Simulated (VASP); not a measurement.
# BiClO (P4/nmm) in VASP: a series of runs, part 2 of 3

VASP 6.6.1. The steps go on from the part before.

## 4. Single point, PBEsol (volume scaled by 0.97, then relaxed in part)

The input, INCAR:

```
PREC = Accurate
ENCUT = 520
EDIFF = 1E-6
ISMEAR = 0
SIGMA = 0.02
LREAL = F
LASPH = T
NELM = 60
ALGO = Normal
ISIF = 2
LWAVE = F
LCHARG = T
GGA = PS
LELF = T
LVHAR = T
NBANDS = 37
```

The input, KPOINTS:

```
regular mesh
0
Gamma
  6 6 4
```

The input, POSCAR:

```
BiClO
1.0
    3.8672758529      0.0000000000      0.0000000000
    0.0000000000      3.8672758529      0.0000000000
    0.0000000000      0.0000000000      7.1873410782
Bi Cl O
2 2 2
Direct
    0.5000000000      0.0000000000      0.3247193728
    0.0000000000      0.5000000000      0.6752806272
    0.0000000000      0.5000000000      0.1442277665
    0.5000000000      0.0000000000      0.8557722335
    0.0000000000      0.0000000000      0.5000000000
    0.5000000000      0.5000000000      0.5000000000
```

Potentials or basis: VASP PAW PBE potentials, release 64 (Bi_d, Cl, O).

Command:

```console
cat potpaw_PBE.64/Bi_d/POTCAR potpaw_PBE.64/Cl/POTCAR potpaw_PBE.64/O/POTCAR > POTCAR
mpirun -np 1 vasp_std > vasp.out
```

OUTCAR:

```text
PREC = Accurate
   ENCUT = 520
   EDIFF = 1E-6
   ISMEAR = 0
   LREAL = F
   LASPH = T
   NELM = 60
   ISIF = 2
   GGA = PS

 ion  position               nearest neighbor table
   1  0.500  0.000  0.325-   5 2.31   6 2.31   6 2.31   5 2.31   3 3.03   3 3.03   3 3.03   3 3.03
                             2 3.72   2 3.72   2 3.72   2 3.72
   2  0.000  0.500  0.675-   5 2.31   6 2.31   5 2.31   6 2.31   4 3.03   4 3.03   4 3.03   4 3.03
                             1 3.72   1 3.72   1 3.72   1 3.72
   3  0.000  0.500  0.144-   1 3.03   1 3.03   1 3.03   1 3.03
   4  0.500  0.000  0.856-   2 3.03   2 3.03   2 3.03   2 3.03
   5  0.000  0.000  0.500-   1 2.31   2 2.31   2 2.31   1 2.31
   6  0.500  0.500  0.500-   1 2.31   2 2.31   1 2.31   2 2.31

  LATTYP: Found a simple tetragonal cell.
 ALAT       =     3.8672758529
 C/A-ratio  =     1.8585023028

  Lattice vectors:

 A1 = (   3.8672758529,   0.0000000000,   0.0000000000)
 A2 = (   0.0000000000,   3.8672758529,   0.0000000000)
 A3 = (   0.0000000000,   0.0000000000,   7.1873410782)

Analysis of symmetry for initial positions (statically):
=====================================================================
 Subroutine PRICEL returns:
 Original cell was already a primitive cell.

 Routine SETGRP: Setting up the symmetry group for a
 simple tetragonal supercell.

 Subroutine GETGRP returns: Found 16 space group operations
 (whereof  8 operations were pure point group operations)
 out of a pool of 16 trial point group operations.

The static configuration has the point symmetry D_2d.
 The point group associated with its full space group is D_4h.

Analysis of symmetry for dynamics (positions and initial velocities):
=====================================================================
 Subroutine PRICEL returns:
 Original cell was already a primitive cell.

 Routine SETGRP: Setting up the symmetry group for a
 simple tetragonal supercell.

 Subroutine GETGRP returns: Found 16 space group operations
[... 128 lines left out ...]
   EFERMI_NEDOS =   21; number of points for ismear=-14 and -15
   IALGO  =     38    algorithm
   IMIX   =      4    mixing-type and parameters
     AMIX     =   0.40;   BMIX     =  1.00
     AMIX_MAG =   1.60;   BMIX_MAG =  1.00
  volume/ion in A,a.u.               =      17.92       120.90
  Fermi-wavevector in a.u.,A,eV,Ry     =   1.317280  2.489298 23.609179  1.735226
  Thomas-Fermi vector in A             =   2.447332
   LORBIT       =      0    0 simple, 1 ext, 2 COOP (PROOUT), +10 PAW based schemes
   GGA     = PS    functional components
   LHFCALC =     F    Hartree Fock is set to
   AEXX    =    0.0000 exact exchange contribution
   IVDW    =     0    specifies the selected vdW correction
   LEPSILON=     F    determine dielectric tensor
   LRPA    =     F    only Hartree local field effects (RPA)
 non-spin polarized calculation
 Gauss-broadening in eV      SIGMA  =   0.02
  energy-cutoff  :      520.00
  volume of cell :      107.49
 maximum number of plane-waves:      2940
 NGX is ok and might be reduce to    30
   NGX = 15   NGY = 15   NGZ = 27

 number of electron      56.0000002 magnetization

 Free energy of the ion-electron system (eV)
  ---------------------------------------------------
  ext. energy  EPLUGINS =         0.00000000
  ---------------------------------------------------
  free energy    TOTEN  =       -30.85146991 eV

  energy without entropy =      -30.85146991  energy(sigma->0) =      -30.85146991

 E-fermi :   5.1787     XC(G=0): -10.7311

 val. band max:        5.0623338292   @ k =   0.3333   0.0000   0.5000
 cond. band min:       7.6656518103   @ k =   0.0000   0.0000   0.5000
 fundamental gap:      2.6033179812
 Fermi energy:         5.1787182324

 k-point     1 :       0.0000    0.0000    0.0000
  band No.  band energies     occupation
      1     -16.7454      2.00000
      2     -16.5276      2.00000
      3     -16.5276      2.00000
      4     -16.5267      2.00000
      5     -16.5158      2.00000
      6     -16.4791      2.00000
[... 949 lines left out ...]
     36      15.3418      0.00000
     37      16.2739      0.00000

 [... further k-points ...]
[... 5 lines left out ...]
  --------------------------------------------------------------------------------------
  -------------------------------------------------------------------------------------
  Total        1.1609597      1.1609597      1.1263104      0.0000000      0.0000000      0.0000000
  in kB       17.3041066     17.3041066     16.7876578      0.0000000      0.0000000      0.0000000
  external PRESSURE =      17.1319570 kB  Pullay stress =       0.0000000 kB

 VOLUME and BASIS-vectors are now :
 -----------------------------------------------------------------------------
  energy-cutoff  :      520.00
  volume of cell :      107.49
      direct lattice vectors                 reciprocal lattice vectors
     3.867275853  0.000000000  0.000000000     0.258579951  0.000000000  0.000000000
     0.000000000  3.867275853  0.000000000     0.000000000  0.258579951  0.000000000
     0.000000000  0.000000000  7.187341078     0.000000000  0.000000000  0.139133511

 POSITION                                       TOTAL-FORCE (eV/Angst)
 -----------------------------------------------------------------------------------
      1.93364      0.00000      2.33387         0.000000      0.000000     -0.051960
      0.00000      1.93364      4.85347        -0.000000      0.000000      0.051960
      0.00000      1.93364      1.03661         0.000000      0.000000     -0.003112
      1.93364      0.00000      6.15073        -0.000000      0.000000      0.003112
      0.00000      0.00000      3.59367        -0.000000     -0.000000     -0.000000
      1.93364      1.93364      3.59367        -0.000000      0.000000     -0.000000
 -----------------------------------------------------------------------------------
    total drift:                                0.000000      0.000000      0.000000

  FREE ENERGIE OF THE ION-ELECTRON SYSTEM (eV)
  ---------------------------------------------------
  free  energy   TOTEN  =       -30.8514699093 eV

  energy  without entropy=      -30.8514699093  energy(sigma->0) =      -30.85146991
```

OSZICAR:

```text
N       E                     dE             d eps       ncg     rms          rms(c)
DAV:   1     0.674316150053E+03    0.67432E+03   -0.28145E+04  2228   0.176E+03
DAV:   2     0.649221954436E+02   -0.60939E+03   -0.58610E+03  2348   0.487E+02
DAV:   3    -0.297089039086E+02   -0.94631E+02   -0.91872E+02  2657   0.192E+02
DAV:   4    -0.346006773937E+02   -0.48918E+01   -0.48416E+01  2596   0.450E+01
DAV:   5    -0.347802269401E+02   -0.17955E+00   -0.17945E+00  3017   0.908E+00    0.119E+01
DAV:   6    -0.309720570468E+02    0.38082E+01   -0.13351E+01  3363   0.398E+01    0.527E+00
DAV:   7    -0.308769190515E+02    0.95138E-01   -0.28961E+00  2487   0.912E+00    0.317E+00
DAV:   8    -0.308630020262E+02    0.13917E-01   -0.53837E-01  2667   0.385E+00    0.133E+00
DAV:   9    -0.308508525918E+02    0.12149E-01   -0.49115E-02  3400   0.179E+00    0.442E-01
DAV:  10    -0.308514229852E+02   -0.57039E-03   -0.12962E-02  2739   0.830E-01    0.987E-02
DAV:  11    -0.308514576077E+02   -0.34622E-04   -0.79406E-04  2989   0.186E-01    0.419E-02
DAV:  12    -0.308514708262E+02   -0.13219E-04   -0.11024E-04  2711   0.703E-02    0.150E-02
DAV:  13    -0.308514700972E+02    0.72905E-06   -0.24210E-05  3099   0.294E-02    0.511E-03
DAV:  14    -0.308514699093E+02    0.18790E-06   -0.13509E-06  1615   0.777E-03
   1 F= -.30851470E+02 E0= -.30851470E+02  d E =-.615883E-18
```

stdout:

```text
POSCAR found type information on POSCAR BiClO
 POSCAR found :  3 types and       6 ions
 scaLAPACK will be used
 -----------------------------------------------------------------------------
|                                                                             |
|                                                                             |
|     You enforced a specific xc type in the INCAR file but a different       |
|     I HOPE YOU KNOW WHAT YOU ARE DOING!                                     |
|                                                                             |
 -----------------------------------------------------------------------------

 LDA part: xc-table for (Slater+PW92), standard interpolation
 POSCAR, INCAR and KPOINTS ok, starting setup
 FFT: planning ... GRIDC
 FFT: planning ... GRID_SOFT
 FFT: planning ... GRID
 WAVECAR not read
 entering main loop
```

Wall time 2.6 min (1 thread of Oxide Virtual Turin-like, shared host); peak memory 0.22 GiB.

What came out:

* Free energy: -30.8515 eV
* Pressure: 1.7 GPa
* Largest force: 0.052 eV/Å
* Band gap on the k mesh: 2.60 eV, indirect (least direct gap 2.88 eV)

Forces in eV/Å, atoms in the order of the input:
```
Bi   0.000  0.000 -0.052
Bi   0.000  0.000  0.052
Cl   0.000  0.000 -0.003
Cl   0.000  0.000  0.003
O    0.000  0.000  0.000
O    0.000  0.000  0.000
```

Levels at points of the mesh, in eV from the valence-band top:
```
           k point  band 26  band 27  band 28  band 29  band 30  band 31
(0.00, 0.00, 0.00)    -1.09    -1.09    -0.73     3.24     3.93     5.39
(0.50, 0.00, 0.00)    -0.94    -0.05    -0.05     4.60     4.60     5.20
(0.50, 0.50, 0.00)    -0.69    -0.58    -0.58     4.19     4.19     5.95
(0.00, 0.00, 0.50)    -0.84    -0.42    -0.28     2.60     3.04     5.44
(0.50, 0.00, 0.50)    -0.69    -0.07    -0.07     4.38     4.38     5.31
(0.50, 0.50, 0.50)    -1.56    -0.58    -0.58     4.61     4.61     6.21
```

Caveat: the PAW data sets were made with another functional, which shifts forces and pressure a little; spin-orbit coupling is left out, which moves the levels of the heavy elements. A k mesh can miss the band edges.

(Continued in part 3 of 3.)
